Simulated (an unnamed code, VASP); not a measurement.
# Cross-check of SF6 between VASP and the unnamed code

Wanted: the spread between two codes on one cell, functional and k mesh. The cell is taken from a series of runs on this material, whose earlier steps may have relaxed, scaled, displaced or heated it; both programs get it as it stands.

Method: plane waves, with VASP 6.6.1 beside it; LDA, in the unnamed code.

## (1) The structure

It takes space group Im-3m (No. 229, cubic). Conventional cell: a = 5.628 Å, b = 5.628 Å, c = 5.628 Å, α = 90.00°, β = 90.00°, γ = 90.00°. Nearest to S lie 6 F at 1.57 Å. Nearest to F lie 1 S at 1.57 Å. Farther neighbours and most contacts between anions are not listed.

Structure file:

```cif
data_structure
_symmetry_space_group_name_H-M 'Im-3m'
_symmetry_Int_Tables_number 229
_cell_length_a 5.6277
_cell_length_b 5.6277
_cell_length_c 5.6277
_cell_angle_alpha 90.000
_cell_angle_beta 90.000
_cell_angle_gamma 90.000
_cell_volume 178.24
loop_
_atom_site_label
_atom_site_type_symbol
_atom_site_symmetry_multiplicity
_atom_site_Wyckoff_symbol
_atom_site_fract_x
_atom_site_fract_y
_atom_site_fract_z
_atom_site_occupancy
S1 S 2 a 0.00000 0.00000 0.00000 1
F1 F 12 e 0.00000 0.00000 0.72184 1
```

## (2) VASP: zone-centre phonons, LDA

Second derivatives magnify differences that forces hide, and they need a tight electronic threshold.

Lines of VASP's logs that name or quote its potential files are left out.

Input file INCAR:

```
SYSTEM = SF6
PREC = Accurate
ENCUT = 600
EDIFF = 1E-08
NELM = 120
ISMEAR = 0
SIGMA = 0.01
LREAL = .FALSE.
ALGO = Normal
GGA = CA
NBANDS = 31
LORBIT = 11
LWAVE = .FALSE.
LCHARG = .FALSE.
ISIF = 2
IBRION = 8
LEPSILON = .TRUE.
LASPH = .TRUE.
GGA_COMPAT = .FALSE.
EFERMI = MIDGAP
KPAR = 2
```

Input file POSCAR:

```
SF6
1.0
    2.8138663553      2.8138663553      2.8138663553
   -2.8138663553      2.8138663553      2.8138663553
   -2.8138663553     -2.8138663553      2.8138663553
S F
1 6
Direct
    0.0000000000      0.0000000000      0.0000000000
    0.7218381880      0.0000000000      0.7218381880
    0.2781618120      0.0000000000      0.2781618120
    0.2781618120      0.7218381880      0.0000000000
    0.7218381880      0.2781618120      0.0000000000
    0.0000000000      0.7218381880      0.2781618120
    0.0000000000      0.2781618120      0.7218381880
```

Input file KPOINTS:

```
Automatic mesh
0
Gamma
8 8 8
0 0 0
```

The projector-augmented-wave data sets are S and F (LDA family, release 64).

The run is started by

```
$ mpirun -np 2 vasp_std
```

The log of the run:

```text
[banner, memory and clock lines left out]
running    2 mpi-ranks, on    1 nodes
 distrk:  each k-point on    1 cores,    2 groups
 distr:  one band on    1 cores,    1 groups

 POSCAR found type information on POSCAR S F
 POSCAR found :  2 types and       7 ions
 LDA part: xc-table for (Slater(with rela. corr.)+CA(PZ))
 , standard interpolation
 POSCAR, INCAR and KPOINTS ok, starting setup
 FFT: planning ... GRIDC
 FFT: planning ... GRID_SOFT
 FFT: planning ... GRID
 WAVECAR not read
 entering main loop
       N       E                     dE             d eps       ncg     rms          rms(c)
DAV:   1     0.368797991160E+03    0.36880E+03   -0.30211E+04  1806   0.165E+03
DAV:   2    -0.173731403212E+02   -0.38617E+03   -0.37428E+03  2311   0.381E+02
DAV:   3    -0.355019422987E+02   -0.18129E+02   -0.18065E+02  2190   0.847E+01
DAV:   4    -0.356766027041E+02   -0.17466E+00   -0.17447E+00  2148   0.935E+00
DAV:   5    -0.356784376279E+02   -0.18349E-02   -0.18343E-02  2064   0.971E-01    0.393E+01
DAV:   6    -0.313752217821E+02    0.43032E+01   -0.10934E+01  2113   0.238E+01    0.169E+01
DAV:   7    -0.312887440138E+02    0.86478E-01   -0.11956E+00  2134   0.673E+00    0.866E+00
DAV:   8    -0.312640922225E+02    0.24652E-01   -0.60921E-02  2120   0.201E+00    0.724E-01
DAV:   9    -0.312627686156E+02    0.13236E-02   -0.69565E-03  2071   0.570E-01    0.496E-01
DAV:  10    -0.312625843270E+02    0.18429E-03   -0.28981E-04  2106   0.144E-01    0.127E-01
DAV:  11    -0.312625796323E+02    0.46946E-05   -0.10677E-04  2078   0.634E-02    0.287E-02
DAV:  12    -0.312625795532E+02    0.79107E-07   -0.16258E-06  2155   0.112E-02    0.519E-03
DAV:  13    -0.312625798114E+02   -0.25822E-06   -0.54977E-07  2078   0.503E-03    0.583E-03
DAV:  14    -0.312625797792E+02    0.32197E-07   -0.61722E-08  2085   0.185E-03    0.773E-04
DAV:  15    -0.312625797818E+02   -0.25429E-08   -0.92160E-09  1410   0.636E-04
   1 F= -.31262580E+02 E0= -.31262580E+02  d E =0.000000E+00
 Linear response reoptimize wavefunctions to high precision
DAV:   1    -0.312625797805E+02    0.13024E-08   -0.14366E-09  1410   0.301E-04
DAV:   2    -0.312625797806E+02   -0.16007E-09   -0.16832E-10  1165   0.895E-05
DAV:   3    -0.312625797806E+02    0.52751E-10   -0.29028E-11  1158   0.269E-05
 Linear response G [H, r] |phi>, progress :
  Direction:   1
       N       E                     dE             d eps       ncg     rms
RMM:   1    -0.183094973861E+03   -0.18309E+03    0.15121E+02  4010   0.112E+02
RMM:   2    -0.168227843715E+03    0.14867E+02   -0.13995E+01  2917   0.230E+01
RMM:   3    -0.168313718300E+03   -0.85875E-01   -0.20936E-01  3084   0.248E+00
RMM:   4    -0.168316050106E+03   -0.23318E-02   -0.41906E-03  3214   0.338E-01
RMM:   5    -0.168316092543E+03   -0.42437E-04   -0.15605E-04  3227   0.558E-02
RMM:   6    -0.168316091883E+03    0.66024E-06   -0.77840E-06  3263   0.971E-03
RMM:   7    -0.168316091553E+03    0.32955E-06   -0.55698E-06  3252   0.252E-03
RMM:   8    -0.168316092022E+03   -0.46825E-06   -0.59091E-05  2972   0.127E-03
RMM:   9    -0.168316091557E+03    0.46451E-06   -0.62902E-06  2347   0.108E-03
RMM:  10    -0.168316091989E+03   -0.43192E-06    0.43110E-05  2015   0.106E-03
RMM:  11    -0.168316091808E+03    0.18067E-06   -0.31501E-05  1995   0.106E-03
RMM:  12    -0.168316091025E+03    0.78332E-06    0.10302E-05  1973   0.106E-03
 Linear response G [H, r] |phi>, progress :
  Direction:   2
       N       E                     dE             d eps       ncg     rms
RMM:   1    -0.180983712138E+03   -0.18098E+03    0.17543E+02  3940   0.111E+02
RMM:   2    -0.167833327383E+03    0.13150E+02   -0.13409E+01  2917   0.223E+01
RMM:   3    -0.167904319288E+03   -0.70992E-01   -0.17746E-01  3091   0.232E+00
RMM:   4    -0.167906031944E+03   -0.17127E-02   -0.35411E-03  3193   0.309E-01
RMM:   5    -0.167906063844E+03   -0.31900E-04   -0.11478E-04  3229   0.503E-02
RMM:   6    -0.167906065317E+03   -0.14726E-05   -0.18714E-05  3243   0.888E-03
RMM:   7    -0.167906063612E+03    0.17052E-05    0.62119E-06  3245   0.253E-03
RMM:   8    -0.167906064058E+03   -0.44683E-06    0.14263E-05  2924   0.145E-03
RMM:   9    -0.167906063822E+03    0.23624E-06    0.25409E-05  2304   0.128E-03
RMM:  10    -0.167906064189E+03   -0.36649E-06    0.48285E-06  2025   0.127E-03
RMM:  11    -0.167906063846E+03    0.34300E-06    0.25501E-06  2047   0.127E-03
RMM:  12    -0.167906064948E+03   -0.11025E-05   -0.30053E-05  2002   0.127E-03
 Linear response G [H, r] |phi>, progress :
  Direction:   3
       N       E                     dE             d eps       ncg     rms
RMM:   1    -0.181900352436E+03   -0.18190E+03    0.16239E+02  3946   0.112E+02
RMM:   2    -0.168490836212E+03    0.13410E+02   -0.13499E+01  2919   0.221E+01
RMM:   3    -0.168571764390E+03   -0.80928E-01   -0.20497E-01  3051   0.241E+00
RMM:   4    -0.168573957225E+03   -0.21928E-02   -0.38018E-03  3180   0.321E-01
[...]
RMM:   6    -0.262221115710E+00   -0.61262E-09   -0.17980E-09  2446   0.165E-04
 change of polarisation eV/A/(eV/A) component  2 :     0.001     0.524    -0.005
 dielectric tensor                  component  2 :     0.001     2.065    -0.011
 Linear response to external field (no local field effect), progress :
  Direction:   3
       N       E                     dE             d eps       ncg     rms          rms(c)
[...]
RMM:   9    -0.224771969658E+00   -0.30621E-05   -0.25345E-07  6385   0.263E-03    0.471E-04
RMM:  10    -0.224769033089E+00    0.29366E-05    0.10193E-08  6397   0.584E-04    0.118E-04
RMM:  11    -0.224770192755E+00   -0.11597E-05    0.20663E-08  5555   0.190E-04    0.492E-05
RMM:  12    -0.224769974268E+00    0.21849E-06    0.33507E-08  3976   0.693E-05    0.776E-06
 change of polarisation eV/A/(eV/A) component  2 :     0.001     0.420     0.002
 dielectric tensor                  component  2 :     0.002     1.852     0.004
 Linear response to external field, progress :
  Direction:   3
       N       E                     dE             d eps       ncg     rms          rms(c)
RMM:   1    -0.261270940558E+00   -0.26127E+00   -0.63855E-01  6982   0.267E+00
RMM:   2    -0.261222822925E+00    0.48118E-04   -0.77959E-03  5966   0.481E-01    0.151E+00
RMM:   3    -0.220207249099E+00    0.41016E-01   -0.11410E-01  5866   0.173E+00    0.557E-01
RMM:   4    -0.218587601629E+00    0.16196E-02   -0.50125E-03  5760   0.461E-01    0.284E-01
RMM:   5    -0.223891345631E+00   -0.53037E-02   -0.61880E-03  6018   0.454E-01    0.629E-02
RMM:   6    -0.224613240325E+00   -0.72189E-03   -0.36792E-04  6217   0.922E-02    0.317E-02
RMM:   7    -0.224744547191E+00   -0.13131E-03   -0.71923E-05  6151   0.485E-02    0.475E-03
RMM:   8    -0.224768841883E+00   -0.24295E-04   -0.29014E-06  6246   0.842E-03    0.197E-03
RMM:   9    -0.224771963424E+00   -0.31215E-05   -0.25635E-07  6399   0.264E-03    0.472E-04
RMM:  10    -0.224769029200E+00    0.29342E-05    0.92734E-09  6382   0.587E-04    0.119E-04
RMM:  11    -0.224770189991E+00   -0.11608E-05    0.22340E-08  5548   0.190E-04    0.491E-05
RMM:  12    -0.224769972007E+00    0.21798E-06    0.33687E-08  3950   0.689E-05    0.779E-06
 change of polarisation eV/A/(eV/A) component  3 :    -0.004     0.001     0.420
 dielectric tensor                  component  3 :    -0.008     0.002     1.852
 Linear response DOF=           3
 Linear response progress:
  Degree of freedom:   1/  3
       N       E                     dE             d eps       ncg     rms          rms(c)
RMM:   1    -0.795574437461E-01   -0.79557E-01    0.80643E-01 10107   0.275E+00
RMM:   2    -0.105527690569E+00   -0.25970E-01   -0.11615E-02  6099   0.694E-01    0.768E-01
RMM:   3    -0.101637046832E+00    0.38906E-02   -0.41468E-03  6016   0.303E-01    0.473E-01
RMM:   4    -0.996739037672E-01    0.19631E-02   -0.14870E-03  6345   0.214E-01    0.161E-01
RMM:   5    -0.995009078965E-01    0.17300E-03   -0.21900E-04  6270   0.785E-02    0.264E-02
RMM:   6    -0.996874177376E-01   -0.18651E-03   -0.19487E-05  6011   0.261E-02    0.653E-03
RMM:   7    -0.997017022652E-01   -0.14285E-04   -0.10348E-06  6319   0.615E-03    0.197E-03
RMM:   8    -0.997035986086E-01   -0.18963E-05   -0.20717E-07  6168   0.272E-03    0.652E-04
RMM:   9    -0.997052734694E-01   -0.16749E-05   -0.10567E-08  6295   0.777E-04    0.197E-04
RMM:  10    -0.997049983525E-01    0.27512E-06    0.10987E-09  6311   0.222E-04    0.343E-05
RMM:  11    -0.997048982275E-01    0.10013E-06    0.11782E-08  6490   0.459E-05    0.199E-05
RMM:  12    -0.997049879686E-01   -0.89741E-07   -0.84298E-09  6324   0.318E-05    0.381E-06
RMM:  13    -0.997049879225E-01    0.46140E-10    0.36922E-09  6072   0.112E-05    0.937E-07
 first order change of Fermi-energy   0.17790E-04
 force on displaced ion       1 direction 1 : -60.874  -0.000   0.000
 Born effective charge ion    1 direction 1 :   3.978   0.000   0.000
 Linear response progress:
  Degree of freedom:   2/  3
       N       E                     dE             d eps       ncg     rms          rms(c)
RMM:   1    -0.539924799419E+00   -0.53992E+00    0.41031E-01 16700   0.387E+00
RMM:   2    -0.530449442025E+00    0.94754E-02   -0.94980E-03 14404   0.543E-01    0.181E-01
RMM:   3    -0.531285727447E+00   -0.83629E-03   -0.50693E-04 15381   0.123E-01    0.982E-02
RMM:   4    -0.532216337529E+00   -0.93061E-03   -0.10822E-04 14340   0.575E-02    0.289E-02
RMM:   5    -0.532530338917E+00   -0.31400E-03   -0.16653E-05 15977   0.197E-02    0.636E-03
RMM:   6    -0.532470650238E+00    0.59689E-04   -0.15556E-06 14950   0.717E-03    0.704E-04
RMM:   7    -0.532475890677E+00   -0.52404E-05   -0.59730E-08 16290   0.114E-03    0.411E-04
RMM:   8    -0.532477059545E+00   -0.11689E-05    0.92970E-09 16089   0.532E-04    0.104E-04
RMM:   9    -0.532475753164E+00    0.13064E-05    0.55017E-09 16062   0.146E-04    0.389E-05
RMM:  10    -0.532475863462E+00   -0.11030E-06    0.41339E-09 16225   0.635E-05    0.828E-06
RMM:  11    -0.532475780928E+00    0.82534E-07    0.83699E-09 16285   0.241E-05    0.487E-06
RMM:  12    -0.532475831166E+00   -0.50238E-07    0.72077E-09 16379   0.181E-05    0.455E-07
RMM:  13    -0.532475827732E+00    0.34347E-08    0.77369E-09 10166   0.136E-05    0.166E-07
 first order change of Fermi-energy   0.43658E-02
 force on displaced ion       2 direction 1 :  -8.948  -0.000  -0.000
 Born effective charge ion    2 direction 1 :  -0.468   0.000   0.000
 Linear response progress:
  Degree of freedom:   3/  3
       N       E                     dE             d eps       ncg     rms          rms(c)
RMM:   1    -0.562705962626E+00   -0.56271E+00    0.54544E-01  6959   0.411E+00
RMM:   2    -0.521273786409E+00    0.41432E-01   -0.17003E-02  5738   0.799E-01    0.789E-01
RMM:   3    -0.521893192211E+00   -0.61941E-03   -0.14075E-03  5976   0.246E-01    0.441E-01
RMM:   4    -0.523360605613E+00   -0.14674E-02   -0.28856E-04  5627   0.136E-01    0.798E-02
RMM:   5    -0.523491503004E+00   -0.13090E-03   -0.30754E-06  6280   0.344E-02    0.175E-02
RMM:   6    -0.523332983768E+00    0.15852E-03   -0.50199E-06  6226   0.173E-02    0.305E-03
RMM:   7    -0.523316751564E+00    0.16232E-04   -0.26106E-06  6366   0.303E-03    0.137E-03
RMM:   8    -0.523307601766E+00    0.91498E-05    0.20901E-06  6426   0.992E-04    0.403E-04
RMM:   9    -0.523308375997E+00   -0.77423E-06    0.91356E-07  6495   0.341E-04    0.150E-04
RMM:  10    -0.523310342292E+00   -0.19663E-05    0.16135E-07  6014   0.166E-04    0.271E-05
RMM:  11    -0.523310565403E+00   -0.22311E-06   -0.12280E-07  6522   0.453E-05    0.124E-05
RMM:  12    -0.523310561915E+00    0.34876E-08   -0.84098E-08  6537   0.272E-05    0.226E-06
 first order change of Fermi-energy   0.24529E+01
 force on displaced ion       2 direction 3 :  -0.000   0.000 -30.724
 Born effective charge ion    2 direction 3 :   0.000   0.000  -1.054
 Born effective charges drift removed
 Linear response finished
```

(Part 1 of 3 ends here.)

[Lines on the potential files, build, host, timing and source positions are cut from VASP's logs without a mark.]

[Logs are printed without paths, hosts, clocks, repeated set-up lines and the standing remarks that a program may print on its own settings, such as how far it seeks lower states.]

[Hosts, paths, dates, database ids (printed as entryN), source tags and the programs' standing remarks are cut or masked in the printed files.]

[VASP runs that did not converge can be left out without a line of their own.]
